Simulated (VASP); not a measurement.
# Lanthanum with r2SCAN: from relaxation to properties

Aim: relax Lanthanum with r2SCAN, compute its properties on that cell and hold them against experiment. The steps: relaxing cell and atoms (r2SCAN), single point with fields (r2SCAN), band structure (r2SCAN), total and projected DOS (r2SCAN), volume scan with r2SCAN, fit for r2SCAN and band structure (r2SCAN), changed input. The start is a cell from a database of measured crystal structures.

Program: VASP 6.6.1. Level of theory: r2SCAN; plane waves and PAW (La). Results are calculated unless marked as measured.

Experimental background.

For La, double hexagonal close-packed (alpha) (bulk, database entry from earlier experiment), “In situ and real-time monitoring of structure formation during non-reactive sputter deposition of lanthanum and reactive sputter deposition of lanthanum nitride” (2018, pmc:6068614) quotes earlier work: lattice constant a (a of alpha-La) 3.772 Å [literature value from ICSD entry (Beaudry & Palmer 1974)].

## Step 1: The structure

Before any relaxation, the start is as follows. Symmetry: P6_3/mmc, No. 194, hexagonal system. The conventional cell has a = 3.770 Å, b = 3.770 Å, c = 12.159 Å, α = 90.00°, β = 90.00°, γ = 120.00°. Nearest to La lie 12 La at 3.74 to 3.77 Å. La has 12 La at 3.74 to 3.77 Å nearest.

Structure file:

```xyz
4
Lattice="3.7700 0.0000 0.0000 -1.8850 3.2649 0.0000 0.0000 0.0000 12.1590" Properties=species:S:1:pos:R:3 pbc="T T T"
La    0.0000    0.0000    0.0000
La    0.0000    0.0000    6.0795
La    0.0000    2.1766    9.1193
La    1.8850    1.0883    3.0398
```

## Step 2: Relaxing cell and atoms (r2SCAN)

Properties are meant for the cell that this level of theory prefers, so cell and atoms are relaxed first (ISIF = 3) until forces and stress are small; EDIFFG sets the threshold. r2SCAN adds the kinetic-energy density, costs more than a GGA and is run with LASPH.

Input file INCAR:

```
SYSTEM = La
PREC = Accurate
ENCUT = 400
EDIFF = 1E-06
NELM = 100
ISMEAR = 1
SIGMA = 0.2
LREAL = .FALSE.
ALGO = Normal
METAGGA = R2SCAN
LASPH = .TRUE.
NBANDS = 28
LORBIT = 11
LWAVE = .FALSE.
LCHARG = .FALSE.
KPAR = 4
IBRION = 2
NSW = 60
ISIF = 3
EDIFFG = -0.01
```

Input file POSCAR:

```
La
1.0
    3.7700000000      0.0000000000      0.0000000000
   -1.8850000000      3.2649157723      0.0000000000
    0.0000000000      0.0000000000     12.1590000000
La
4
Direct
    0.0000000000      0.0000000000      0.0000000000
    0.0000000000      0.0000000000      0.5000000000
    0.3333333333      0.6666666667      0.7500000000
    0.6666666667      0.3333333333      0.2500000000
```

Input file KPOINTS:

```
Automatic mesh
0
Gamma
7 7 2
0 0 0
```

Potentials, in the order of the species: La (PBE family, release 64).

On the command line:

```sh
$ mpirun -np 4 vasp_std
```

The program printed:

```text
[banner, memory and clock lines left out]
running    4 mpi-ranks, on    1 nodes
 distrk:  each k-point on    1 cores,    4 groups
 distr:  one band on    1 cores,    1 groups

 POSCAR found type information on POSCAR La
 POSCAR found :  1 types and       4 ions
|                                                                             |
|               ----> ADVICE to this user running VASP <----                  |
|                                                                             |
|     You enforced a specific xc type in the INCAR file but a different       |
|     [... a line on the potential file left out ...]
|     I HOPE YOU KNOW WHAT YOU ARE DOING!                                     |
|                                                                             |

 LDA part: xc-table for (None), standard interpolation
 POSCAR, INCAR and KPOINTS ok, starting setup
 FFT: planning ... GRIDC
 FFT: planning ... GRID_SOFT
 FFT: planning ... GRID
 WAVECAR not read
 entering main loop
       N       E                     dE             d eps       ncg     rms          rms(c)
DAV:   1     0.445629031348E+03    0.44563E+03   -0.13099E+04   896   0.177E+03
DAV:   2    -0.107703406831E+02   -0.45640E+03   -0.44875E+03  1360   0.434E+02
DAV:   3    -0.117754245772E+03   -0.10698E+03   -0.10537E+03  1572   0.249E+02
DAV:   4    -0.130800209670E+03   -0.13046E+02   -0.12766E+02  1664   0.858E+01
DAV:   5    -0.132784013699E+03   -0.19838E+01   -0.19138E+01  1784   0.324E+01    0.564E+00
DAV:   6    -0.118955782521E+03    0.13828E+02   -0.45563E+00  1560   0.148E+01    0.292E+00
DAV:   7    -0.118996577491E+03   -0.40795E-01   -0.47272E-01  1760   0.560E+00    0.140E+00
DAV:   8    -0.119005095026E+03   -0.85175E-02   -0.91550E-02  1600   0.199E+00    0.335E-01
DAV:   9    -0.119005526883E+03   -0.43186E-03   -0.85917E-03  1744   0.747E-01    0.137E-01
DAV:  10    -0.119005854564E+03   -0.32768E-03   -0.12101E-03  1688   0.220E-01    0.338E-02
DAV:  11    -0.119005914538E+03   -0.59975E-04   -0.27394E-04  1648   0.102E-01    0.894E-03
DAV:  12    -0.119005912381E+03    0.21568E-05   -0.38681E-05  1416   0.387E-02    0.613E-03
DAV:  13    -0.119005906824E+03    0.55577E-05   -0.42062E-06  1072   0.215E-02    0.764E-04
DAV:  14    -0.119005906558E+03    0.26610E-06   -0.81724E-07   848   0.159E-02
   1 F= -.11900591E+03 E0= -.11900860E+03  d E =-.119006E+03
 curvature:   0.00 expect dE= 0.000E+00 dE for cont linesearch  0.000E+00
 trial: gam= 0.00000 g(F)=  0.119E-46 g(S)=  0.156E-02 ort = 0.000E+00 (trialstep = 0.100E+01)
 search vector abs. value=  0.156E-02
 bond charge predicted
       N       E                     dE             d eps       ncg     rms          rms(c)
DAV:   1    -0.119016765465E+03   -0.10859E-01   -0.43620E-01  1408   0.529E+00    0.535E-01
DAV:   2    -0.119009296268E+03    0.74692E-02   -0.36865E-02  1512   0.202E+00    0.266E-01
DAV:   3    -0.119006659614E+03    0.26367E-02   -0.15305E-02  1312   0.952E-01    0.495E-02
DAV:   4    -0.119006734007E+03   -0.74393E-04   -0.12095E-03  1616   0.308E-01    0.230E-02
DAV:   5    -0.119006794929E+03   -0.60922E-04   -0.19888E-04  1680   0.857E-02    0.202E-02
DAV:   6    -0.119006825556E+03   -0.30627E-04   -0.60380E-05  1448   0.448E-02    0.129E-02
DAV:   7    -0.119006837270E+03   -0.11714E-04   -0.23357E-05  1640   0.372E-02    0.271E-03
DAV:   8    -0.119006840233E+03   -0.29635E-05   -0.10699E-06   708   0.136E-02    0.189E-03
DAV:   9    -0.119006839092E+03    0.11410E-05   -0.41334E-07   676   0.146E-02    0.106E-03
DAV:  10    -0.119006839370E+03   -0.27733E-06   -0.26214E-07   652   0.764E-03
   2 F= -.11900684E+03 E0= -.11900941E+03  d E =-.932812E-03
 trial-energy change:   -0.000933  1 .order   -0.000934   -0.001556   -0.000311
 step:   1.2503(harm=  1.2503)  dis= 0.00000  next Energy=  -119.006879 (dE=-0.973E-03)
 bond charge predicted
       N       E                     dE             d eps       ncg     rms          rms(c)
DAV:   1    -0.119007497125E+03   -0.65803E-03   -0.27368E-02  1408   0.132E+00    0.134E-01
DAV:   2    -0.119007023038E+03    0.47409E-03   -0.23294E-03  1508   0.519E-01    0.663E-02
DAV:   3    -0.119006851629E+03    0.17141E-03   -0.95792E-04  1304   0.238E-01    0.123E-02
DAV:   4    -0.119006859684E+03   -0.80545E-05   -0.75945E-05  1624   0.773E-02    0.596E-03
DAV:   5    -0.119006868194E+03   -0.85098E-05   -0.11841E-05  1360   0.216E-02    0.500E-03
DAV:   6    -0.119006872952E+03   -0.47583E-05   -0.30476E-06   896   0.176E-02    0.250E-03
DAV:   7    -0.119006874765E+03   -0.18127E-05   -0.11052E-06   680   0.155E-02    0.378E-04
DAV:   8    -0.119006875085E+03   -0.32011E-06   -0.62460E-07   648   0.158E-02
   3 F= -.11900688E+03 E0= -.11900941E+03  d E =-.968527E-03
 curvature:  -0.63 expect dE=-0.479E-05 dE for cont linesearch -0.170E-06
 trial: gam= 0.01815 g(F)=  0.702E-47 g(S)=  0.766E-05 ort =-0.206E-04 (trialstep = 0.105E+01)
 search vector abs. value=  0.742E-05
 reached required accuracy - stopping structural energy minimisation
```

Wall time 1.8 min (4 MPI ranks of Intel Xeon Platinum 8488C (Sapphire Rapids), shared host); peak memory 1 GiB; 6.9 min of CPU time.

The logs omit lines about the potential files and the build; timing stands in the text.

From OUTCAR (step 2):

```text
ion  position               nearest neighbor table
   1  0.000  0.000  0.000-
   2  0.000  0.000  0.500-
   3  0.333  0.667  0.750-
   4  0.667  0.333  0.250-

  LATTYP: Found a hexagonal cell.
 ALAT       =     3.7700000000
 C/A-ratio  =     3.2251989390

 Subroutine GETGRP returns: Found 24 space group operations
 (whereof 12 operations were pure point group operations)

The static configuration has the point symmetry D_3d.
 The point group associated with its full space group is D_6h.

 Found     16 irreducible k-points:

   k-points           NKPTS =     16   k-points in BZ     NKDIM =     16   number of bands    NBANDS=     28

   dimension x,y,z NGX =    28 NGY =   28 NGZ =   80
   dimension x,y,z NGXF=    56 NGYF=   56 NGZF=  160

   ENCUT  =  400.0 eV  29.40 Ry    5.42 a.u.   6.15  6.15 19.83*2*pi/ulx,y,z

   NELECT =      44.0000    total number of electrons

 k-points in reciprocal lattice and weights: Automatic mesh
   0.00000000  0.00000000  0.00000000       0.010
   0.14285714  0.00000000  0.00000000       0.061
   0.28571429  0.00000000  0.00000000       0.061
   0.42857143  0.00000000  0.00000000       0.061
   0.14285714  0.14285714  0.00000000       0.061
   0.28571429  0.14285714  0.00000000       0.122
   0.42857143  0.14285714  0.00000000       0.061
   0.28571429  0.28571429  0.00000000       0.061
   0.00000000  0.00000000  0.50000000       0.010
[...]
0.42857143  0.14285714  0.50000000       0.061
   0.28571429  0.28571429  0.50000000       0.061

 average (electrostatic) potential at core
       1-102.0867       2-102.0867       3-102.0807       4-102.0807

 E-fermi :   7.9640

 k-point     1 :       0.0000    0.0000    0.0000
  band No.  band energies     occupation
    ...
     16      -8.5787      2.00000
     17       4.6757      2.00000
     18       6.0596      2.00000
     19       6.0706      2.00000
     20       6.1821      2.00000
     21       8.5191     -0.00062
     22       8.6731     -0.00001
     23       9.3923     -0.00000
     24       9.3923     -0.00000
     25       9.4779     -0.00000
    ...

 k-point     2 :       0.1429    0.0000    0.0000
  band No.  band energies     occupation
    ...
     17       5.2135      2.00000
     18       6.5117      2.00000
     19       6.5203      2.00000
     20       6.6728      2.00000
     21       7.9891      0.78975
     22       8.3091     -0.03489
     23       8.4935     -0.00117
     24       8.5843     -0.00010
     25       8.8501     -0.00000
     26       9.3036     -0.00000
    ...

 k-point     3 :       0.2857    0.0000    0.0000
  band No.  band energies     occupation
    ...
     18       6.6110      2.00000
     19       6.6207      2.00000
     20       7.1587      2.00000
     21       7.6046      2.02911
     22       7.6831      2.06323
     23       8.1367     -0.00909
     24       8.4004     -0.00850
     25       8.8554     -0.00000
     26       9.1314     -0.00000
     27       9.4892     -0.00000
    ...

  Total       -0.0046177     -0.0046177      0.0243385      0.0000000      0.0000000      0.0000000
  in kB       -0.0498944     -0.0498944      0.2629775      0.0000000      0.0000000      0.0000000
  external PRESSURE =       0.0543962 kB  Pullay stress =       0.0000000 kB

  energy-cutoff  :      400.00
  volume of cell :      148.28
      direct lattice vectors                 reciprocal lattice vectors
     3.757011055 -0.000000000  0.000000000     0.266169033  0.153672763  0.000000000
    -1.878505528  3.253667016 -0.000000000     0.000000000  0.307345526  0.000000000
    -0.000000000  0.000000000 12.130247493    -0.000000000  0.000000000  0.082438549

 POSITION                                       TOTAL-FORCE (eV/Angst)
 -----------------------------------------------------------------------------------
      0.00000     -0.00000      0.00000         0.000000      0.000000      0.000000
     -1.87851      3.25367      6.06512         0.000000      0.000000      0.000000
     -0.00000      2.16911      9.09769         0.000000     -0.000000      0.000000
      1.87851      1.08456      3.03256        -0.000000      0.000000     -0.000000
 -----------------------------------------------------------------------------------
    total drift:                               -0.000000     -0.000000      0.000000

  FREE ENERGIE OF THE ION-ELECTRON SYSTEM (eV)
  ---------------------------------------------------
  free  energy   TOTEN  =      -119.0068750849 eV

  energy  without entropy=     -119.0144923936  energy(sigma->0) =     -119.00941419

 reached required accuracy - stopping structural energy minimisation

 total charge
# of ion       s       p       d       f       tot
--------------------------------------------------
    1        2.042   5.569   0.892   0.078   8.581
    2        2.042   5.569   0.892   0.078   8.581
    3        2.043   5.576   0.885   0.069   8.574
    4        2.043   5.576   0.885   0.069   8.574
--------------------------------------------------
tot          8.170  22.292   3.554   0.295  34.310

[... 3 further parts left out ...]
```

The k-mesh is coarse for a metal. The PAW data sets were made with PBE, which is usual practice but a small mismatch for other functionals. The run keeps the 24 symmetry operations of its start, so it cannot find a distortion of lower symmetry.

Step by step:

| step | energy less that of the first step (eV) | largest force (eV/Å) | pressure (GPa) | volume (Å³) |
| --- | --- | --- | --- | --- |
| 1 | 0.0000 | 0.0000 | -0.22 | 149.66 |
| 2 | -0.0009 | 0.0000 | -0.04 | 148.56 |
| 3 | -0.0010 | 0.0000 | 0.01 | 148.28 |

| conventional cell, symmetrised | before | after | change |
| --- | --- | --- | --- |
| a (Å) | 3.770 | 3.757 | -0.3 % |
| b (Å) | 3.770 | 3.757 | -0.3 % |
| c (Å) | 12.159 | 12.130 | -0.2 % |
| volume (Å³/atom) | 37.42 | 37.07 | -0.9 % |

The relaxed structure:

```xyz
4
Lattice="3.7570 0.0000 0.0000 -1.8785 3.2537 0.0000 0.0000 0.0000 12.1302" Properties=species:S:1:pos:R:3 pbc="T T T"
La    0.0000    0.0000    0.0000
La    0.0000    0.0000    6.0651
La    0.0000    2.1691    9.0977
La    1.8785    1.0846    3.0326
```

This step gave:

```
electrons                       : 44
bands                           : 28
irreducible k points            : 16
symmetry operations             : 24
free energy (TOTEN)             : -119.0069 eV
energy at zero smearing         : -119.0094 eV
Fermi energy                    : 7.964 eV
pressure                        : 0.005440 GPa
metallic                        : yes
SCF cycles over all ionic steps : 32
```

It ends with forces that vanish by symmetry and a pressure of 0.01 GPa. The volume lies -0.9 % from that of the database's start, which holds the thermal and zero-point expansion of its experiment.

[end of part 1 of 5]

[Lines on the potential files, build, host, timing and source positions are cut from VASP's logs without a mark.]

[Logs are printed without paths, hosts, clocks, repeated set-up lines and the standing remarks that a program may print on its own settings, such as how far it seeks lower states.]

[Hosts, paths, dates, database ids (printed as entryN), source tags and the programs' standing remarks are cut or masked in the printed files.]

[A measured line is paired with the nearest computed mode of its activity, which favours agreement.]

[In band tables of VASP the shares of atoms and orbitals are scaled to a sum of 1 inside the atoms' spheres.]
